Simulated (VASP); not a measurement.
**SnO2 (Cassiterite): accuracy against cost in the number of MPI ranks and SCF threshold**

How sensitive are energy, pressure and forces of SnO2 (Cassiterite) to the number of MPI ranks and SCF threshold? The series runs use r2SCAN. The number of MPI ranks tried: 1 ranks; 2 ranks; 4 ranks; 8 ranks. The SCF threshold tried: EDIFF = 0.01; EDIFF = 0.001; EDIFF = 1E-04; EDIFF = 1E-05; EDIFF = 1E-06; EDIFF = 1E-08. The start is a cell from a database of measured crystal structures.

Method: r2SCAN; plane waves and PAW (Sn_d, O), in VASP 6.6.1.

### Step 1. Set-up

Symmetry: P4_2/mnm, No. 136, tetragonal system. Conventional cell: a = 4.738 Å, b = 4.738 Å, c = 3.187 Å, α = 90.00°, β = 90.00°, γ = 90.00°. Sn has 6 O at 2.05 to 2.06 Å nearest. O has 3 Sn at 2.05 to 2.06 Å nearest. Farther neighbours and most contacts between anions are not listed.

### Step 2. Number of MPI ranks: 1 ranks

The same run on more MPI ranks shows how well it scales. r2SCAN adds the kinetic-energy density, costs more than a GGA and is run with LASPH.

INCAR reads:

```
SYSTEM = SnO2
PREC = Accurate
ENCUT = 520
EDIFF = 1E-06
NELM = 100
ISMEAR = -1
SIGMA = 0.05
LREAL = .FALSE.
ALGO = Normal
METAGGA = R2SCAN
LASPH = .TRUE.
NBANDS = 32
LORBIT = 11
LWAVE = .FALSE.
LCHARG = .FALSE.
ISIF = 2
```

POSCAR reads:

```
SnO2
1.0
    4.7380000000      0.0000000000      0.0000000000
    0.0000000000      4.7380000000      0.0000000000
    0.0000000000      0.0000000000      3.1865000000
Sn O
2 4
Direct
    0.0000000000      0.0000000000      0.0000000000
    0.5000000000      0.5000000000      0.5000000000
    0.3071000000      0.3071000000      0.0000000000
    0.1929000000      0.8071000000      0.5000000000
    0.6929000000      0.6929000000      0.0000000000
    0.8071000000      0.1929000000      0.5000000000
```

KPOINTS reads:

```
Automatic mesh
0
Gamma
4 4 6
0 0 0
```

The projector-augmented-wave data sets are Sn_d and O (PBE family, release 64).

Started as:

```sh
mpirun -np 1 vasp_std
```

What it wrote:

```text
[banner, memory and clock lines left out]
running    1 mpi-ranks, on    1 nodes
 distrk:  each k-point on    1 cores,    1 groups
 distr:  one band on    1 cores,    1 groups

 POSCAR found type information on POSCAR SnO
 POSCAR found :  2 types and       6 ions
|                                                                             |
|               ----> ADVICE to this user running VASP <----                  |
|                                                                             |
|     You enforced a specific xc type in the INCAR file but a different       |
|     [... a line on the potential file left out ...]
|     I HOPE YOU KNOW WHAT YOU ARE DOING!                                     |
|                                                                             |

 LDA part: xc-table for (None), standard interpolation
 POSCAR, INCAR and KPOINTS ok, starting setup
 FFT: planning ... GRIDC
 FFT: planning ... GRID_SOFT
 FFT: planning ... GRID
 WAVECAR not read
 entering main loop
       N       E                     dE             d eps       ncg     rms          rms(c)
DAV:   1     0.589434170763E+03    0.58943E+03   -0.27087E+04  1672   0.261E+03
DAV:   2    -0.534374031669E+01   -0.59478E+03   -0.56743E+03  1704   0.681E+02
DAV:   3    -0.988916952676E+02   -0.93548E+02   -0.92674E+02  1760   0.225E+02
DAV:   4    -0.103244006462E+03   -0.43523E+01   -0.43380E+01  1856   0.536E+01
DAV:   5    -0.103378620076E+03   -0.13461E+00   -0.13457E+00  1976   0.953E+00    0.160E+01
DAV:   6    -0.841631352976E+02    0.19215E+02   -0.14012E+01  2368   0.732E+01    0.700E+00
DAV:   7    -0.845341520759E+02   -0.37102E+00   -0.33504E+00  2208   0.127E+01    0.397E+00
DAV:   8    -0.846560788361E+02   -0.12193E+00   -0.62653E-01  2128   0.122E+01    0.141E+00
DAV:   9    -0.846036686401E+02    0.52410E-01   -0.26689E-01  2312   0.796E+00    0.223E-01
DAV:  10    -0.846053821394E+02   -0.17135E-02   -0.22151E-02  1768   0.104E+00    0.200E-01
DAV:  11    -0.846052354311E+02    0.14671E-03   -0.63872E-03  1904   0.626E-01    0.100E-01
DAV:  12    -0.846051212106E+02    0.11422E-03   -0.43198E-04  1912   0.181E-01    0.500E-02
DAV:  13    -0.846050886830E+02    0.32528E-04   -0.91474E-05  2168   0.972E-02    0.253E-02
DAV:  14    -0.846050794899E+02    0.91931E-05   -0.49847E-05  1968   0.556E-02    0.202E-03
DAV:  15    -0.846050804954E+02   -0.10054E-05   -0.39276E-06  1688   0.142E-02    0.352E-03
DAV:  16    -0.846050805629E+02   -0.67477E-07   -0.33508E-07  1104   0.511E-03
   1 F= -.84605081E+02 E0= -.84605081E+02  d E =-.133028E-09
```

Wall time 68 s (1 MPI rank of Intel Xeon 6975P-C (Granite Rapids), shared host); peak memory 0.2 GiB.

Lines that name or quote the potential files are left out of all logs, and their timing lines are given in words.

From OUTCAR (step 2):

```text
ion  position               nearest neighbor table
   1  0.000  0.000  0.000-   4 2.05   6 2.05   4 2.05   6 2.05   5 2.06   3 2.06   2 3.71   2 3.71
                             2 3.71   2 3.71   2 3.71   2 3.71   2 3.71   2 3.71
   2  0.500  0.500  0.500-   3 2.05   5 2.05   3 2.05   5 2.05   4 2.06   6 2.06   1 3.71   1 3.71
                             1 3.71   1 3.71   1 3.71   1 3.71   1 3.71   1 3.71
   3  0.307  0.307  0.000-   2 2.05   2 2.05   1 2.06
   4  0.193  0.807  0.500-   1 2.05   1 2.05   2 2.06
   5  0.693  0.693  0.000-   2 2.05   2 2.05   1 2.06
   6  0.807  0.193  0.500-   1 2.05   1 2.05   2 2.06

  LATTYP: Found a simple tetragonal cell.
 ALAT       =     4.7380000000
 C/A-ratio  =     0.6725411566

 Subroutine GETGRP returns: Found 16 space group operations
 (whereof  8 operations were pure point group operations)

The static configuration has the point symmetry D_2h.
 The point group associated with its full space group is D_4h.

 Found     24 irreducible k-points:

   k-points           NKPTS =     24   k-points in BZ     NKDIM =     24   number of bands    NBANDS=     32

   dimension x,y,z NGX =    36 NGY =   36 NGZ =   24
   dimension x,y,z NGXF=    72 NGYF=   72 NGZF=   48

   ENCUT  =  520.0 eV  38.22 Ry    6.18 a.u.   8.81  8.81  5.92*2*pi/ulx,y,z

   NELECT =      52.0000    total number of electrons

 k-points in reciprocal lattice and weights: Automatic mesh
   0.00000000  0.00000000  0.00000000       0.010
   0.25000000  0.00000000  0.00000000       0.042
   0.50000000  0.00000000  0.00000000       0.021
   0.25000000  0.25000000  0.00000000       0.042
   0.50000000  0.25000000  0.00000000       0.042
   0.50000000  0.50000000  0.00000000       0.010
   0.00000000  0.00000000  0.16666667       0.021
   0.25000000  0.00000000  0.16666667       0.083
   0.50000000  0.00000000  0.16666667       0.042
[...]
0.50000000  0.25000000  0.50000000       0.042
   0.50000000  0.50000000  0.50000000       0.010

 average (electrostatic) potential at core
       1-104.9074       2-104.9074       3 -71.5307       4 -71.5307       5 -71.5307
       6 -71.5307

 E-fermi :   6.6698

 k-point     1 :       0.0000    0.0000    0.0000
  band No.  band energies     occupation
    ...
     22       4.5111      2.00000
     23       4.5111      2.00000
     24       4.9290      2.00000
     25       4.9290      2.00000
     26       5.7127      2.00000
     27       7.6985      0.00000
     28      12.6186      0.00000
     29      12.8631      0.00000
     30      12.8631      0.00000
     31      16.9334      0.00000
    ...

 k-point     2 :       0.2500    0.0000    0.0000
  band No.  band energies     occupation
    ...
     22       4.0870      2.00000
     23       4.5262      2.00000
     24       4.5489      2.00000
     25       4.9694      2.00000
     26       5.4278      2.00000
     27       8.9461      0.00000
     28      12.1734      0.00000
     29      13.1097      0.00000
     30      13.2895      0.00000
     31      17.4996      0.00000
    ...

 k-point     3 :       0.5000    0.0000    0.0000
  band No.  band energies     occupation
    ...
     22       3.7507      2.00000
     23       4.5542      2.00000
     24       4.5542      2.00000
     25       5.0765      2.00000
     26       5.0765      2.00000
     27      10.8782      0.00000
     28      10.8782      0.00000
     29      13.5886      0.00000
     30      13.5886      0.00000
     31      17.7233      0.00000
    ...

  Total        1.7293362      1.7293362      2.5461198      0.0000000      0.0000000      0.0000000
  in kB       38.7334311     38.7334311     57.0276365      0.0000000      0.0000000      0.0000000
  external PRESSURE =      44.8314996 kB  Pullay stress =       0.0000000 kB

  energy-cutoff  :      520.00
  volume of cell :       71.53
      direct lattice vectors                 reciprocal lattice vectors
     4.738000000  0.000000000  0.000000000     0.211059519  0.000000000  0.000000000
     0.000000000  4.738000000  0.000000000     0.000000000  0.211059519  0.000000000
     0.000000000  0.000000000  3.186500000     0.000000000  0.000000000  0.313823945

 POSITION                                       TOTAL-FORCE (eV/Angst)
 -----------------------------------------------------------------------------------
      0.00000      0.00000      0.00000         0.000000      0.000000      0.000000
      2.36900      2.36900      1.59325         0.000000      0.000000      0.000000
      1.45504      1.45504      0.00000        -0.195691     -0.195691      0.000000
      0.91396      3.82404      1.59325         0.195691     -0.195691      0.000000
      3.28296      3.28296      0.00000         0.195691      0.195691      0.000000
      3.82404      0.91396      1.59325        -0.195691      0.195691      0.000000
 -----------------------------------------------------------------------------------
    total drift:                               -0.000000      0.000000      0.000000

  FREE ENERGIE OF THE ION-ELECTRON SYSTEM (eV)
  ---------------------------------------------------
  free  energy   TOTEN  =       -84.6050805629 eV

  energy  without entropy=      -84.6050805627  energy(sigma->0) =      -84.60508056

 total charge
# of ion       s       p       d       tot
------------------------------------------
    1        0.833   1.126  10.397  12.357
    2        0.833   1.126  10.397  12.357
    3        1.563   3.550   0.000   5.113
    4        1.563   3.550   0.000   5.113
    5        1.563   3.550   0.000   5.113
    6        1.563   3.550   0.000   5.113
--------------------------------------------------
tot          7.918  16.452  20.794  45.165

[... 3 further parts left out ...]
```

The gap is read on the k-mesh alone, so it is an upper bound where the band edges lie off the mesh. Spin-orbit coupling is off here; with elements this heavy it splits and shifts levels by tenths of an eV or more. The PAW data sets were made with PBE, which is usual practice but a small mismatch for other functionals.

A gap read on the k-mesh alone can miss the band edges.

Numbers from this step:

```yaml
scf_cycles: 16
electrons: 52
bands: 32
irreducible_k_points: 24
symmetry_operations: 16
free_energy_toten: -84.6051 eV
fermi_energy: 6.670 eV
pressure: 4.483 GPa
metallic: no
valence_top_at_k: 0, 0, 0
conduction_bottom_at_k: 0, 0, 0
least_direct_gap_at_k: 0, 0, 0
gap_on_the_k_mesh: 1.986 eV
least_direct_gap_on_the_k_mesh: 1.986 eV
```

The series starts at -14.1008 eV an atom and 4.48 GPa, after 16 cycles in 68 s.

### Step 3. Number of MPI ranks: 2 ranks

INCAR, as its differences from that of step 2:

```diff
@@ -15,2 +15,3 @@
 LCHARG = .FALSE.
+KPAR = 2
 ISIF = 2
```

POSCAR is that of step 2.

KPOINTS is that of step 2.

Started as:

```sh
mpirun -np 2 vasp_std
```

What it wrote:

```text
[banner, memory and clock lines left out]
running    2 mpi-ranks, on    1 nodes
[...]
[... a notice as in an earlier step ...]

 LDA part: xc-table for (None), standard interpolation
 POSCAR, INCAR and KPOINTS ok, starting setup
[...]
entering main loop
       N       E                     dE             d eps       ncg     rms          rms(c)
[... 5 cycles as in an earlier step ...]
DAV:   6    -0.841631352977E+02    0.19215E+02   -0.14012E+01  2368   0.732E+01    0.700E+00
DAV:   7    -0.845341520760E+02   -0.37102E+00   -0.33504E+00  2208   0.127E+01    0.397E+00
[... 1 cycle as in an earlier step ...]
DAV:   9    -0.846036686399E+02    0.52410E-01   -0.26689E-01  2312   0.796E+00    0.223E-01
[... 2 cycles as in an earlier step ...]
DAV:  12    -0.846051212105E+02    0.11422E-03   -0.43198E-04  1912   0.181E-01    0.500E-02
DAV:  13    -0.846050886831E+02    0.32527E-04   -0.91474E-05  2168   0.972E-02    0.253E-02
DAV:  14    -0.846050794898E+02    0.91933E-05   -0.49847E-05  1968   0.556E-02    0.202E-03
DAV:  15    -0.846050804955E+02   -0.10057E-05   -0.39276E-06  1688   0.142E-02    0.352E-03
DAV:  16    -0.846050805627E+02   -0.67167E-07   -0.33507E-07  1104   0.511E-03
   1 F= -.84605081E+02 E0= -.84605081E+02  d E =-.133028E-09
```

Elapsed: 36 s, on 2 MPI ranks; peak memory 0.37 GiB; 70 s of CPU time.

Parts of OUTCAR (step 3):

```text
  Total        1.7293362      1.7293362      2.5461199      0.0000000      0.0000000      0.0000000
  in kB       38.7334323     38.7334323     57.0276395      0.0000000      0.0000000      0.0000000
  external PRESSURE =      44.8315014 kB  Pullay stress =       0.0000000 kB

 POSITION                                       TOTAL-FORCE (eV/Angst)
 -----------------------------------------------------------------------------------
      0.00000      0.00000      0.00000        -0.000000      0.000000     -0.000000
      2.36900      2.36900      1.59325        -0.000000      0.000000     -0.000000
      1.45504      1.45504      0.00000        -0.195691     -0.195691     -0.000000
      0.91396      3.82404      1.59325         0.195691     -0.195691     -0.000000
      3.28296      3.28296      0.00000         0.195691      0.195691      0.000000
      3.82404      0.91396      1.59325        -0.195691      0.195691      0.000000
 -----------------------------------------------------------------------------------
    total drift:                               -0.000000      0.000000      0.000000

  FREE ENERGIE OF THE ION-ELECTRON SYSTEM (eV)
  ---------------------------------------------------
  free  energy   TOTEN  =       -84.6050805627 eV

  energy  without entropy=      -84.6050805626  energy(sigma->0) =      -84.60508056

[... 2 parts as in an earlier step ...]

[... 1 further part left out ...]
[key lines of the parts left out:]
E-fermi :   6.6698
```

Against the first of the series the energy stays within 0.01 meV an atom and the pressure within 0.01 GPa, after 16 cycles in 36 s.

### Step 4. Number of MPI ranks: 4 ranks

INCAR, as its differences from that of step 3:

```diff
@@ -15,3 +15,3 @@
 LCHARG = .FALSE.
-KPAR = 2
+KPAR = 4
 ISIF = 2
```

POSCAR is that of step 3.

KPOINTS is that of step 3.

Started as:

```sh
mpirun -np 4 vasp_std
```

What it wrote:

```text
[banner, memory and clock lines left out]
running    4 mpi-ranks, on    1 nodes
[...]
[... a notice as in an earlier step ...]

 LDA part: xc-table for (None), standard interpolation
 POSCAR, INCAR and KPOINTS ok, starting setup
[...]
entering main loop
       N       E                     dE             d eps       ncg     rms          rms(c)
[... 7 cycles as in an earlier step ...]
DAV:   8    -0.846560788362E+02   -0.12193E+00   -0.62653E-01  2128   0.122E+01    0.141E+00
[... 1 cycle as in an earlier step ...]
DAV:  10    -0.846053821395E+02   -0.17135E-02   -0.22151E-02  1768   0.104E+00    0.200E-01
DAV:  11    -0.846052354313E+02    0.14671E-03   -0.63872E-03  1904   0.626E-01    0.100E-01
[... 2 cycles as in an earlier step ...]
DAV:  14    -0.846050794900E+02    0.91932E-05   -0.49847E-05  1968   0.556E-02    0.202E-03
DAV:  15    -0.846050804954E+02   -0.10055E-05   -0.39276E-06  1688   0.142E-02    0.352E-03
DAV:  16    -0.846050805628E+02   -0.67334E-07   -0.33506E-07  1104   0.511E-03
   1 F= -.84605081E+02 E0= -.84605081E+02  d E =-.133028E-09
```

Run time: 22 s. Hardware: 4 MPI ranks; peak memory 0.76 GiB; 83 s of CPU time.

Parts of OUTCAR (step 4):

```text
  Total        1.7293358      1.7293358      2.5461190      0.0000000      0.0000000      0.0000000
  in kB       38.7334225     38.7334225     57.0276197      0.0000000      0.0000000      0.0000000
  external PRESSURE =      44.8314882 kB  Pullay stress =       0.0000000 kB

 POSITION                                       TOTAL-FORCE (eV/Angst)
 -----------------------------------------------------------------------------------
      0.00000      0.00000      0.00000         0.000000      0.000000      0.000000
      2.36900      2.36900      1.59325         0.000000      0.000000      0.000000
      1.45504      1.45504      0.00000        -0.195691     -0.195691      0.000000
      0.91396      3.82404      1.59325         0.195691     -0.195691      0.000000
      3.28296      3.28296      0.00000         0.195691      0.195691     -0.000000
      3.82404      0.91396      1.59325        -0.195691      0.195691     -0.000000
 -----------------------------------------------------------------------------------
    total drift:                               -0.000000      0.000000      0.000000

  FREE ENERGIE OF THE ION-ELECTRON SYSTEM (eV)
  ---------------------------------------------------
  free  energy   TOTEN  =       -84.6050805628 eV

[... 3 parts as in an earlier step ...]

[... 1 further part left out ...]
[key lines of the parts left out:]
E-fermi :   6.6698
```

Against the first of the series the energy stays within 0.01 meV an atom and the pressure within 0.01 GPa, after 16 cycles in 22 s.

### Step 5. Number of MPI ranks: 8 ranks

INCAR, as its differences from that of step 4:

```diff
@@ -15,3 +15,3 @@
 LCHARG = .FALSE.
-KPAR = 4
+KPAR = 8
 ISIF = 2
```

POSCAR is that of step 4.

KPOINTS is that of step 4.

Started as:

```sh
mpirun -np 8 vasp_std
```

What it wrote:

```text
[banner, memory and clock lines left out]
running    8 mpi-ranks, on    1 nodes
[...]
|                                                                             |
|           W    W    AA    RRRRR   N    N  II  N    N   GGGG   !!!           |
|           W    W   A  A   R    R  NN   N  II  NN   N  G    G  !!!           |
|           W    W  A    A  R    R  N N  N  II  N N  N  G       !!!           |
|           W WW W  AAAAAA  RRRRR   N  N N  II  N  N N  G  GGG   !            |
|           WW  WW  A    A  R   R   N   NN  II  N   NN  G    G                |
|           W    W  A    A  R    R  N    N  II  N    N   GGGG   !!!           |
|                                                                             |
|     For optimal performance we recommend to set                             |
|       NCORE = 2 up to number-of-cores-per-socket                            |
|     NCORE specifies how many cores store one orbital (NPAR=cpu/NCORE).      |
|     This setting can greatly improve the performance of VASP for DFT.       |
|     The default, NCORE=1 might be grossly inefficient on modern             |
|     multi-core architectures or massively parallel machines. Do your        |
|     Unfortunately you need to use the default for GW and RPA                |
|     calculations (for HF NCORE is supported but not extensively tested      |
|     yet).                                                                   |
|                                                                             |

 [... a notice as in an earlier step ...]

 LDA part: xc-table for (None), standard interpolation
 POSCAR, INCAR and KPOINTS ok, starting setup
[...]
entering main loop
       N       E                     dE             d eps       ncg     rms          rms(c)
[... 8 cycles as in an earlier step ...]
DAV:   9    -0.846036686400E+02    0.52410E-01   -0.26689E-01  2312   0.796E+00    0.223E-01
[... 4 cycles as in an earlier step ...]
DAV:  14    -0.846050794899E+02    0.91932E-05   -0.49847E-05  1968   0.556E-02    0.202E-03
DAV:  15    -0.846050804955E+02   -0.10056E-05   -0.39276E-06  1688   0.142E-02    0.352E-03
DAV:  16    -0.846050805629E+02   -0.67456E-07   -0.33505E-07  1104   0.511E-03
   1 F= -.84605081E+02 E0= -.84605081E+02  d E =-.133028E-09
```

The job ended after 15 s (8 MPI ranks; peak memory 1.6 GiB; 1.8 min of CPU time).

Parts of OUTCAR (step 5):

```text
  Total        1.7293357      1.7293357      2.5461190     -0.0000000      0.0000000      0.0000000
  in kB       38.7334218     38.7334218     57.0276191     -0.0000000      0.0000000      0.0000000
  external PRESSURE =      44.8314876 kB  Pullay stress =       0.0000000 kB

 POSITION                                       TOTAL-FORCE (eV/Angst)
 -----------------------------------------------------------------------------------
      0.00000      0.00000      0.00000        -0.000000     -0.000000      0.000000
      2.36900      2.36900      1.59325        -0.000000     -0.000000      0.000000
      1.45504      1.45504      0.00000        -0.195691     -0.195691      0.000000
      0.91396      3.82404      1.59325         0.195691     -0.195691      0.000000
      3.28296      3.28296      0.00000         0.195691      0.195691      0.000000
      3.82404      0.91396      1.59325        -0.195691      0.195691      0.000000
 -----------------------------------------------------------------------------------
    total drift:                               -0.000000      0.000000      0.000000

  energy  without entropy=      -84.6050805628  energy(sigma->0) =      -84.60508056

[... 3 parts as in an earlier step ...]

[... 1 further part left out ...]
[key lines of the parts left out:]
E-fermi :   6.6698
```

Against the first of the series the energy stays within 0.01 meV an atom and the pressure within 0.01 GPa, after 16 cycles in 15 s.

(Continued in part 2 of 2.)

[Lines on the potential files, build, host, timing and source positions are cut from VASP's logs without a mark.]

[Logs are printed without paths, hosts, clocks, repeated set-up lines and the standing remarks that a program may print on its own settings, such as how far it seeks lower states.]

[Hosts, paths, dates, database ids (printed as entryN), source tags and the programs' standing remarks are cut or masked in the printed files.]

[A measured line is paired with the nearest computed mode of its activity, which favours agreement.]

[In band tables of VASP the shares of atoms and orbitals are scaled to a sum of 1 inside the atoms' spheres.]
